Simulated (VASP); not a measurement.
LiCu2P2: single point with RPBE

The system is LiCu2P2.

```
Cu P Li
1.0
    -1.94350    1.94350    4.77500
     1.94350   -1.94350    4.77500
     1.94350    1.94350   -4.77500
Cu P Li
2 2 1
Direct
  0.25000 0.75000 0.50000
  0.75000 0.25000 0.50000
  0.61200 0.61200 0.00000
  0.38800 0.38800 0.00000
  0.00000 0.00000 0.00000
```

- Program: VASP 6.6.1
- Task: single point
- Functional: RPBE
- Potentials or basis: VASP PAW PBE potentials, release 64 (Cu, P, Li)
- Cutoff: 500 eV
- k mesh: 10 × 10 × 10
- Occupations: gaussian, width 0.05 eV
- Spin: no spin polarisation

```yaml
Pressure: 2.8 GPa
Largest_force: 0.051 eV/Å
Band_gap_on_the_k_mesh: none (metal or under the smearing width)
```

Forces in eV/Å, atoms in the order of the input:
```
Cu   0.000  0.000  0.000
Cu   0.000  0.000  0.000
P    0.000  0.000  0.051
P    0.000  0.000 -0.051
Li   0.000  0.000  0.000
```

Levels at points of the mesh, in eV from the Fermi level:
```
           k point  band 14  band 15  band 16  band 17  band 18  band 19  band 20  band 21
(0.00, 0.00, 0.00)    -1.60    -1.60    -0.85    -0.85     2.48     2.51     3.00     3.44
(0.50, 0.00, 0.00)    -2.61    -1.14    -0.86     0.67     1.70     2.32     4.11     4.73
(0.50, 0.50, 0.00)    -3.15    -2.32    -1.92    -1.29     1.00     2.49     2.62     5.74
(0.50, 0.50, 0.50)    -2.52    -1.60     1.41     1.56     1.92     1.92     2.08     4.24
```

Run time: 9 min on 1 thread of Intel(R) Xeon(R) Platinum 8259CL CPU @ 2.50GHz (Skylake/Cascade Lake) (shared host), peak memory 0.34 GiB.

Caveat: the PAW data sets were made with another functional, which shifts forces and pressure a little.
